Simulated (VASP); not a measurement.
# CdAu (P-6m2) in VASP: notebook

CdAu is run at these levels: PBEsol; tasks: single point.

All numbers are computed with VASP 6.6.1; they aren't measurements. Logs are shortened: lines on timing, memory, paths and dates and some standing lists are left out, and cuts for length are marked.

## (1) The cell of the first run

It takes space group P-6m2 (No. 187, hexagonal). Conventional cell: a = 3.180 Å, b = 3.180 Å, c = 4.233 Å, α = 90.00°, β = 90.00°, γ = 120.00°. Within 3.7 Å of Cd (site symmetry -6m2) lie 6 Au at 2.80 Å and 6 Cd at 3.18 Å. Within 3.7 Å of Au (site symmetry -6m2) lie 6 Cd at 2.80 Å and 6 Au at 3.18 Å.

## (2) Single point, PBEsol

Contents of INCAR:

```
SYSTEM = CdAu
PREC = Accurate
ENCUT = 630
EDIFF = 1E-6
ISMEAR = 0
SIGMA = 0.15
LREAL = .False.
LASPH = .True.
NELM = 120
ALGO = Normal
ISIF = 2
LWAVE = .False.
LCHARG = .False.
GGA = PS
NBANDS = 26
GGA_COMPAT = .False.
```

Contents of KPOINTS:

```
regular mesh
0
Gamma
  18 18 10
  0 0 0
```

Contents of POSCAR:

```
CdAu
1.0
    3.1803000000      0.0000000000      0.0000000000
   -1.5901500000      2.7542205917      0.0000000000
    0.0000000000      0.0000000000      4.2334000000
Cd Au
1 1
Direct
    0.0000000000      0.0000000000      0.0000000000
    0.3333333333      0.6666666667      0.5000000000
```

Potentials or basis: VASP PAW PBE potentials, release 64 (Cd_sv_GW, Au_sv_GW).

Started as:

```console
cat potpaw_PBE.64/Cd_sv_GW/POTCAR potpaw_PBE.64/Au_sv_GW/POTCAR > POTCAR
mpirun -np 1 vasp_std > vasp.out
```

OUTCAR:

```text
SYSTEM = CdAu
   PREC = Accurate
   ENCUT = 630
   EDIFF = 1E-6
   ISMEAR = 0
   LREAL = .False.
   LASPH = .True.
   NELM = 120
   ISIF = 2
   GGA = PS

 ion  position               nearest neighbor table
   1  0.000  0.000  0.000-   2 2.80   2 2.80   2 2.80   2 2.80   2 2.80   2 2.80
   2  0.333  0.667  0.500-   1 2.80   1 2.80   1 2.80   1 2.80   1 2.80   1 2.80

  LATTYP: Found a hexagonal cell.
 ALAT       =     3.1803000000
 C/A-ratio  =     1.3311322831

  Lattice vectors:

 A1 = (   3.1803000000,   0.0000000000,   0.0000000000)
 A2 = (  -1.5901500000,   2.7542205917,   0.0000000000)
 A3 = (   0.0000000000,   0.0000000000,   4.2334000000)

Analysis of symmetry for initial positions (statically):
=====================================================================
 Subroutine PRICEL returns:
 Original cell was already a primitive cell.

 Routine SETGRP: Setting up the symmetry group for a
 hexagonal supercell.

 Subroutine GETGRP returns: Found 12 space group operations
 (whereof 12 operations were pure point group operations)
 out of a pool of 24 trial point group operations.

The static configuration has the point symmetry D_3h.

Analysis of symmetry for dynamics (positions and initial velocities):
=====================================================================
 Subroutine PRICEL returns:
 Original cell was already a primitive cell.

 Routine SETGRP: Setting up the symmetry group for a
 hexagonal supercell.

 Subroutine GETGRP returns: Found 12 space group operations
 (whereof 12 operations were pure point group operations)
 out of a pool of 24 trial point group operations.

The dynamic configuration has the point symmetry D_3h.

 Subroutine INISYM returns: Found 12 space group operations
 (whereof 12 operations are pure point group operations),
 and found     1 'primitive' translations

----------------------------------------------------------------------------------------

                                     Primitive cell

  volume of cell :      37.0814

  direct lattice vectors                    reciprocal lattice vectors
     3.180300000  0.000000000  0.000000000     0.314435745  0.181539562  0.000000000
    -1.590150000  2.754220592  0.000000000     0.000000000  0.363079124  0.000000000
     0.000000000  0.000000000  4.233400000     0.000000000  0.000000000  0.236216752

  length of vectors
     3.180300000  3.180300000  4.233400000     0.363079124  0.363079124  0.236216752

  position of ions in fractional coordinates (direct lattice)
     0.000000000  0.000000000  0.000000000
     0.333333333  0.666666667  0.500000000

  ion indices of the primitive-cell ions
   primitive index   ion index
                 1           1
                 2           2

----------------------------------------------------------------------------------------

 KPOINTS: regular mesh

Automatic generation of k-mesh.
 Grid dimensions read from file:
 generate k-points for:   18   18   10

 Generating k-lattice:

  Cartesian coordinates                     Fractional coordinates (reciprocal lattice)
     0.017468653  0.010085531  0.000000000     0.055555556  0.000000000  0.000000000
     0.000000000  0.020171062  0.000000000     0.000000000  0.055555556  0.000000000
     0.000000000  0.000000000  0.023621675     0.000000000  0.000000000  0.100000000

  Length of vectors
     0.020171062  0.020171062  0.023621675

  Shift w.r.t. Gamma in fractional coordinates (k-lattice)
     0.000000000  0.000000000  0.000000000

 Subroutine IBZKPT returns following result:
 ===========================================

 Found    222 irreducible k-points:

 Following reciprocal coordinates:
            Coordinates               Weight
  0.000000  0.000000  0.000000      1.000000
  0.055556  0.000000  0.000000      6.000000
  0.111111  0.000000  0.000000      6.000000
  0.166667 -0.000000  0.000000      6.000000
  0.222222  0.000000  0.000000      6.000000
  0.277778 -0.000000  0.000000      6.000000
[... 16 lines left out ...]
  0.333333  0.111111  0.000000     12.000000
  0.388889  0.111111  0.000000     12.000000
 [... further k-points ...]
   k-points           NKPTS =    222   k-points in BZ     NKDIM =    222   number of bands    NBANDS=     26
   number of dos      NEDOS =    301   number of ions     NIONS =      2
   total plane-waves  NPLWV =  28224
   dimension x,y,z NGX =    28 NGY =   28 NGZ =   36
   dimension x,y,z NGXF=    56 NGYF=   56 NGZF=   72
   ions per type =               1   1
   NGX,Y,Z   is equivalent  to a cutoff of  14.64, 14.64, 14.14 a.u.
   NGXF,Y,Z  is equivalent  to a cutoff of  29.27, 29.27, 28.27 a.u.
 SYSTEM =  CdAu
   PREC   = accura    normal or accurate (medium, high low for compatibility)
   ISTART =      0    job   : 0-new  1-cont  2-samecut
   ICHARG =      2    charge: 1-file 2-atom 10-const
   ISPIN  =      1    spin polarized calculation?
   LNONCOLLINEAR =      F non collinear calculations
[... 48 lines left out ...]
  ---------------------------------------------------
  free energy    TOTEN  =        -4.78932436 eV

  energy without entropy =       -4.78144657  energy(sigma->0) =       -4.78538546

 E-fermi :   7.6396     XC(G=0): -12.6402

 val. band max:        7.6341193239   @ k =   0.3333   0.2778   0.1000
 cond. band min:       7.6789943210   @ k =   0.3333   0.3333   0.0000
 fundamental gap:      0.0448749970
 Fermi energy:         7.6396418550

 k-point     1 :       0.0000    0.0000    0.0000
  band No.  band energies     occupation
      1     -98.2644      2.00000
      2     -95.0000      2.00000
      3     -56.0715      2.00000
      4     -56.0715      2.00000
      5     -56.0657      2.00000
      6     -49.6203      2.00000
[... 18 lines left out ...]
     25      22.8090      0.00000
     26      23.0500      0.00000

 k-point     2 :       0.0556    0.0000    0.0000
  band No.  band energies     occupation
      1     -98.2643      2.00000
      2     -94.9999      2.00000
      3     -56.0721      2.00000
      4     -56.0716      2.00000
      5     -56.0656      2.00000
      6     -49.6202      2.00000
[... 18 lines left out ...]
     25      23.0223      0.00000
     26      23.6459      0.00000

 k-point     3 :       0.1111    0.0000    0.0000
  band No.  band energies     occupation
      1     -98.2641      2.00000
      2     -94.9998      2.00000
      3     -56.0741      2.00000
      4     -56.0721      2.00000
      5     -56.0653      2.00000
      6     -49.6198      2.00000
[... 18 lines left out ...]
     25      23.3298      0.00000
     26      24.5296      0.00000

 k-point     4 :       0.1667   -0.0000    0.0000
  band No.  band energies     occupation
      1     -98.2639      2.00000
      2     -94.9996      2.00000
      3     -56.0771      2.00000
      4     -56.0729      2.00000
      5     -56.0649      2.00000
      6     -49.6193      2.00000
[... 18 lines left out ...]
     25      23.2785      0.00000
     26      23.7134      0.00000

 k-point     5 :       0.2222    0.0000    0.0000
  band No.  band energies     occupation
      1     -98.2637      2.00000
      2     -94.9994      2.00000
      3     -56.0807      2.00000
      4     -56.0739      2.00000
      5     -56.0644      2.00000
      6     -49.6186      2.00000
[... 18 lines left out ...]
     25      22.1456      0.00000
     26      22.4152      0.00000

 k-point     6 :       0.2778   -0.0000    0.0000
  band No.  band energies     occupation
      1     -98.2634      2.00000
      2     -94.9992      2.00000
      3     -56.0845      2.00000
      4     -56.0750      2.00000
      5     -56.0638      2.00000
      6     -49.6179      2.00000
[... 427 lines left out ...]
 k-point    21 :       0.2222    0.1111    0.0000
  band No.  band energies     occupation
      1     -98.2633      2.00000
      2     -94.9991      2.00000
      3     -56.0850      2.00000
      4     -56.0761      2.00000
      5     -56.0637      2.00000
      6     -49.6177      2.00000
[... 18 lines left out ...]
     25      21.0073      0.00000
     26      21.9718      0.00000

 k-point    22 :       0.2778    0.1111    0.0000
  band No.  band energies     occupation
      1     -98.2631      2.00000
      2     -94.9989      2.00000
      3     -56.0881      2.00000
      4     -56.0772      2.00000
      5     -56.0632      2.00000
      6     -49.6171      2.00000
[... 18 lines left out ...]
     25      20.0305      0.00000
     26      21.8919      0.00000

 k-point    23 :       0.3333    0.1111    0.0000
  band No.  band energies     occupation
      1     -98.2629      2.00000
      2     -94.9987      2.00000
      3     -56.0907      2.00000
      4     -56.0782      2.00000
      5     -56.0628      2.00000
      6     -49.6166      2.00000
[... 18 lines left out ...]
     25      19.0555      0.00000
     26      21.3340      0.00000

 k-point    24 :       0.3889    0.1111    0.0000
  band No.  band energies     occupation
      1     -98.2627      2.00000
      2     -94.9986      2.00000
      3     -56.0923      2.00000
      4     -56.0788      2.00000
      5     -56.0625      2.00000
      6     -49.6163      2.00000
[... 18 lines left out ...]
     25      18.2147      0.00000
     26      21.2654      0.00000

 [... further k-points ...]
[... 5 lines left out ...]
  --------------------------------------------------------------------------------------
  -------------------------------------------------------------------------------------
  Total        0.0999406      0.0999406      1.1597065      0.0000000     -0.0000000     -0.0000000
  in kB        4.3181351      4.3181351     50.1074814      0.0000000     -0.0000000     -0.0000000
  external PRESSURE =      19.5812506 kB  Pullay stress =       0.0000000 kB

 VOLUME and BASIS-vectors are now :
 -----------------------------------------------------------------------------
  energy-cutoff  :      630.00
  volume of cell :       37.08
      direct lattice vectors                 reciprocal lattice vectors
     3.180300000  0.000000000  0.000000000     0.314435745  0.181539562  0.000000000
    -1.590150000  2.754220592  0.000000000     0.000000000  0.363079124  0.000000000
     0.000000000  0.000000000  4.233400000     0.000000000  0.000000000  0.236216752

 POSITION                                       TOTAL-FORCE (eV/Angst)
 -----------------------------------------------------------------------------------
      0.00000      0.00000      0.00000         0.000000     -0.000000      0.000000
     -0.00000      1.83615      2.11670        -0.000000      0.000000      0.000000
 -----------------------------------------------------------------------------------
    total drift:                                0.000001     -0.000000     -0.000000

  FREE ENERGIE OF THE ION-ELECTRON SYSTEM (eV)
  ---------------------------------------------------
  free  energy   TOTEN  =        -4.7893243588 eV

  energy  without entropy=       -4.7814465672  energy(sigma->0) =       -4.78538546
```

It took 2.8 min on 1 thread of Intel Xeon Platinum 8488C (Sapphire Rapids), shared host; peak memory 0.46 GiB.

What came out:

```
Free energy            : -4.7893 eV
Pressure               : 2.0 GPa
Band gap on the k mesh : zero (an odd number of electrons rules out a gap without spin polarisation)
```

Caveat: the PAW data sets were made with another functional, which shifts forces and pressure a little; spin-orbit coupling is left out, which moves the levels of the heavy elements.

## (3) Single point, PBEsol

This run uses another cell than the first one, of 17.79 Å³/atom.

Contents of INCAR:

```
SYSTEM = CdAu
  PREC = Accurate
  ENCUT = 630
  EDIFF = 1E-6
  ISMEAR = 0
  SIGMA = 0.15
  LREAL = .FALSE.
  LASPH = .TRUE.
  NELM = 120
  ALGO = Normal
  ISIF = 2
  LWAVE = .FALSE.
  LCHARG = .TRUE.
  GGA = PS
  LELF = .TRUE.
  LVHAR = .TRUE.
  NBANDS = 26
  GGA_COMPAT = .FALSE.
```

Contents of KPOINTS:

```
regular mesh
0
G
  18 18 10
  0 0 0
```

Contents of POSCAR:

```
CdAu
1.0
    3.0288123484      0.0000000000      0.0000000000
   -1.5144061742      2.6230284370      0.0000000000
    0.0000000000      0.0000000000      4.4788000000
Cd Au
1 1
Direct
    0.0000000000      0.0000000000      0.0000000000
    0.3333333333      0.6666666667      0.5000000000
```

Potentials or basis: VASP PAW PBE potentials, release 64 (Cd_sv_GW, Au_sv_GW).

Started as:

```console
cat potpaw_PBE.64/Cd_sv_GW/POTCAR potpaw_PBE.64/Au_sv_GW/POTCAR > POTCAR
mpirun -np 1 vasp_std > vasp.out
```

It took 2.6 min on 1 thread of Intel Xeon Platinum 8488C (Sapphire Rapids), shared host; peak memory 0.44 GiB.

The run converged. Its results:

```yaml
Free_energy: -4.8211 eV
Pressure: 3.8 GPa
Band_gap_on_the_k_mesh: zero (an odd number of electrons rules out a gap without spin polarisation)
```

Stress tensor (GPa, compression positive):
```
3.22 0.00 0.00
0.00 3.22 0.00
0.00 0.00 4.96
```

Levels at points of the mesh, in eV from the Fermi level:
```tsv
k point	band 16	band 17	band 18	band 19	band 20	band 21	band 22	band 23	band 24	band 25
(0.00, 0.00, 0.00)	-4.57	-4.57	-3.50	-3.50	-1.27	2.44	13.11	14.23	14.23	15.56
(0.50, 0.00, 0.00)	-5.00	-3.59	-2.56	-2.37	-0.35	5.34	5.67	7.00	7.38	9.75
(0.00, 0.00, 0.50)	-5.01	-4.42	-4.42	-3.54	-3.54	10.69	11.87	13.37	13.42	14.69
(0.50, 0.00, 0.50)	-4.09	-3.76	-2.55	-1.59	-0.61	1.75	2.27	10.63	11.20	12.51
```

Caveat: the cell stands under pressure; the PAW data sets were made with another functional, which shifts forces and pressure a little; spin-orbit coupling is left out, which moves the levels of the heavy elements.

## (4) Single point, PBEsol

This run uses another cell than the first one, of 17.89 Å³/atom.

Contents of INCAR:

```
ALGO = Normal
EDIFF = 1E-6
ENCUT = 630
GGA = PS
GGA_COMPAT = False
ISIF = 2
ISMEAR = 0
LASPH = True
LCHARG = False
LREAL = False
LWAVE = False
NBANDS = 26
NELM = 120
PREC = Accurate
SIGMA = 0.15
```

Contents of KPOINTS:

```
k-points
0
Gamma
  18 18 10
```

Contents of POSCAR:

```
CdAu
1.0
    3.0793000000      0.0000000000      0.0000000000
   -1.5396500000      2.6667520259      0.0000000000
    0.0000000000      0.0000000000      4.3561000000
Cd Au
1 1
Direct
    0.0000000000      0.0000000000      0.0000000000
    0.3333333333      0.6666666667      0.5000000000
```

Started as:

```console
cat potpaw_PBE.64/Cd_sv_GW/POTCAR potpaw_PBE.64/Au_sv_GW/POTCAR > POTCAR
mpirun -np 1 vasp_std > vasp.out
```

Run time: 2.9 min. Hardware: 1 thread of Intel Xeon Platinum 8488C (Sapphire Rapids), shared host; peak memory 0.45 GiB.

Results (log left out):

| Item | Value |
| --- | --- |
| Free energy | -4.8072 eV |
| Pressure | 4.3 GPa |
| Band gap on the k mesh | zero (an odd number of electrons rules out a gap without spin polarisation) |

Stress tensor (GPa, compression positive):
```
2.85 0.00 0.00
0.00 2.85 0.00
0.00 0.00 7.27
```

Levels at points of the mesh, in eV from the Fermi level:
```tsv
k point	band 16	band 17	band 18	band 19	band 20	band 21	band 22	band 23	band 24	band 25
(0.00, 0.00, 0.00)	-4.56	-4.56	-3.57	-3.57	-0.84	3.09	12.83	13.56	13.56	15.46
(0.50, 0.00, 0.00)	-4.98	-3.59	-2.70	-2.52	-0.57	5.75	5.94	6.91	7.40	10.01
(0.00, 0.00, 0.50)	-4.87	-4.36	-4.36	-3.61	-3.61	11.57	12.82	13.19	13.30	14.12
(0.50, 0.00, 0.50)	-4.18	-3.75	-2.69	-1.58	-0.64	1.56	2.38	10.46	10.89	12.24
```

Caveat: the cell stands under pressure; the PAW data sets were made with another functional, which shifts forces and pressure a little; spin-orbit coupling is left out, which moves the levels of the heavy elements.

## (5) Single point, PBEsol

This run uses another cell than the first one, of 18.89 Å³/atom.

Contents of INCAR:

```
  PREC = Accurate
  ENCUT = 630
  EDIFF = 1E-6
  ISMEAR = 0
  SIGMA = 0.15
  LREAL = F
  LASPH = T
  NELM = 120
  ALGO = Normal
  ISIF = 2
  LWAVE = F
  LCHARG = T
  GGA = PS
  LELF = T
  LVHAR = T
  NBANDS = 26
  GGA_COMPAT = F
```

Contents of KPOINTS:

```
regular mesh
0
Gamma
  18 18 10
```

Changes to POSCAR since step 4:

```diff
@@ -4,3 +4,3 @@
    -1.5396500000      2.6667520259      0.0000000000
-    0.0000000000      0.0000000000      4.3561000000
+    0.0000000000      0.0000000000      4.6015363125
 Cd Au
```

Started as:

```console
cat potpaw_PBE.64/Cd_sv_GW/POTCAR potpaw_PBE.64/Au_sv_GW/POTCAR > POTCAR
mpirun -np 1 vasp_std > vasp.out
```

Wall time 3.9 min (1 thread of Intel Xeon Platinum 8488C (Sapphire Rapids), shared host); peak memory 0.46 GiB.

The run converged. Its results:

```yaml
Free_energy: -4.8250 eV
Pressure: -3.4 GPa
Band_gap_on_the_k_mesh: zero (an odd number of electrons rules out a gap without spin polarisation)
```

Stress tensor (GPa, compression positive):
```
-3.17  0.00  0.00
 0.00 -3.17  0.00
 0.00  0.00 -3.78
```

Levels at points of the mesh, in eV from the Fermi level:
```csv
k point,band 17,band 18,band 19,band 20,band 21,band 22,band 23,band 24
"(0.00, 0.00, 0.00)",-4.29,-3.32,-3.32,-1.12,2.02,13.12,13.82,13.82
"(0.50, 0.00, 0.00)",-3.44,-2.45,-2.18,-0.37,5.12,5.44,6.48,7.34
"(0.00, 0.00, 0.50)",-4.17,-4.17,-3.36,-3.36,10.15,11.11,13.33,13.41
"(0.50, 0.00, 0.50)",-3.60,-2.45,-1.40,-0.41,1.59,1.99,10.27,10.94
```

Caveat: the cell stands under tension; the PAW data sets were made with another functional, which shifts forces and pressure a little; spin-orbit coupling is left out, which moves the levels of the heavy elements.

## (6) Single point, PBEsol

This run uses another cell than the first one, of 15.18 Å³/atom.

Contents of INCAR:

```
PREC = Accurate ; ENCUT = 630
EDIFF = 1E-6 ; ISMEAR = 0
SIGMA = 0.15 ; LREAL = F
LASPH = T ; NELM = 120
ALGO = Normal ; ISIF = 2
LWAVE = F ; LCHARG = T
GGA = PS ; LELF = T
LVHAR = T ; NBANDS = 26
GGA_COMPAT = F
```

KPOINTS is that of step 5.

Contents of POSCAR:

```
CdAu
1.0
    2.8774000000      0.0000000000      0.0000000000
   -1.4387000000      2.4919014968      0.0000000000
    0.0000000000      0.0000000000      4.2334000000
Cd Au
1 1
Direct
    0.0000000000      0.0000000000      0.0000000000
    0.3333333333      0.6666666667      0.5000000000
```

Potentials or basis: VASP PAW PBE potentials, release 64 (Cd_sv_GW, Au_sv_GW).

Started as:

```console
cat potpaw_PBE.64/Cd_sv_GW/POTCAR potpaw_PBE.64/Au_sv_GW/POTCAR > POTCAR
mpirun -np 1 vasp_std > vasp.out
```

Wall time 2.3 min (1 thread of AMD EPYC 9R45 (Zen 5), shared host); peak memory 0.36 GiB.

It converged, with:

```
Free energy            : -4.2199 eV
Pressure               : 37.5 GPa
Band gap on the k mesh : zero (an odd number of electrons rules out a gap without spin polarisation)
```

Stress tensor (GPa, compression positive):
```
33.56  0.00  0.00
 0.00 33.56  0.00
 0.00  0.00 45.23
```

Levels at points of the mesh, in eV from the Fermi level:
```
           k point  band 16  band 17  band 18  band 19  band 20  band 21  band 22  band 23  band 24  band 25
(0.00, 0.00, 0.00)    -5.48    -5.48    -3.99    -3.99    -1.90     3.31    13.01    15.67    15.67    16.01
(0.50, 0.00, 0.00)    -5.92    -4.00    -2.83    -2.80    -0.19     5.71     6.22     7.66     8.24    10.84
(0.00, 0.00, 0.50)    -5.99    -5.20    -5.20    -4.04    -4.04    11.44    12.80    13.80    13.88    15.75
(0.50, 0.00, 0.50)    -4.83    -4.26    -2.81    -2.16    -1.16     2.36     2.98    11.69    12.04    13.08
```

Caveat: the stress differs along the axes, from 34 to 45 GPa; the PAW data sets were made with another functional, which shifts forces and pressure a little; spin-orbit coupling is left out, which moves the levels of the heavy elements.

## (7) Overview

```csv
cell,gap on the mesh (eV),pressure (GPa)
"a = 3.180, b = 3.180, c = 4.233 Å, angles 90.0, 90.0, 120.0°, 2 atoms",none,2.0
"a = 3.029, b = 3.029, c = 4.479 Å, angles 90.0, 90.0, 120.0°, 2 atoms",none,3.8
"a = 3.079, b = 3.079, c = 4.356 Å, angles 90.0, 90.0, 120.0°, 2 atoms",none,4.3
"a = 3.079, b = 3.079, c = 4.602 Å, angles 90.0, 90.0, 120.0°, 2 atoms",none,-3.4
"a = 2.877, b = 2.877, c = 4.233 Å, angles 90.0, 90.0, 120.0°, 2 atoms",none,37.5
```

Alike in all rows: task single point; level PBEsol; potentials or basis VASP PAW PBE potentials, release 64 (Cd_sv_GW, Au_sv_GW); no spin polarisation; k mesh 18 × 18 × 10; cutoff (eV) 630; smearing gaussian 0.15 eV.

Caveats: the PAW data sets were made with another functional, which shifts forces and pressure a little; spin-orbit coupling is left out, which moves the levels of the heavy elements; the cell stands under pressure (at least some runs); the cell stands under tension (at least some runs); the stress differs along the axes, from 34 to 45 GPa (at least some runs).

Absolute energies hang on the potentials; compare differences alone.

The gap in the log of VASP goes by the Fermi energy; the results here count the filled bands.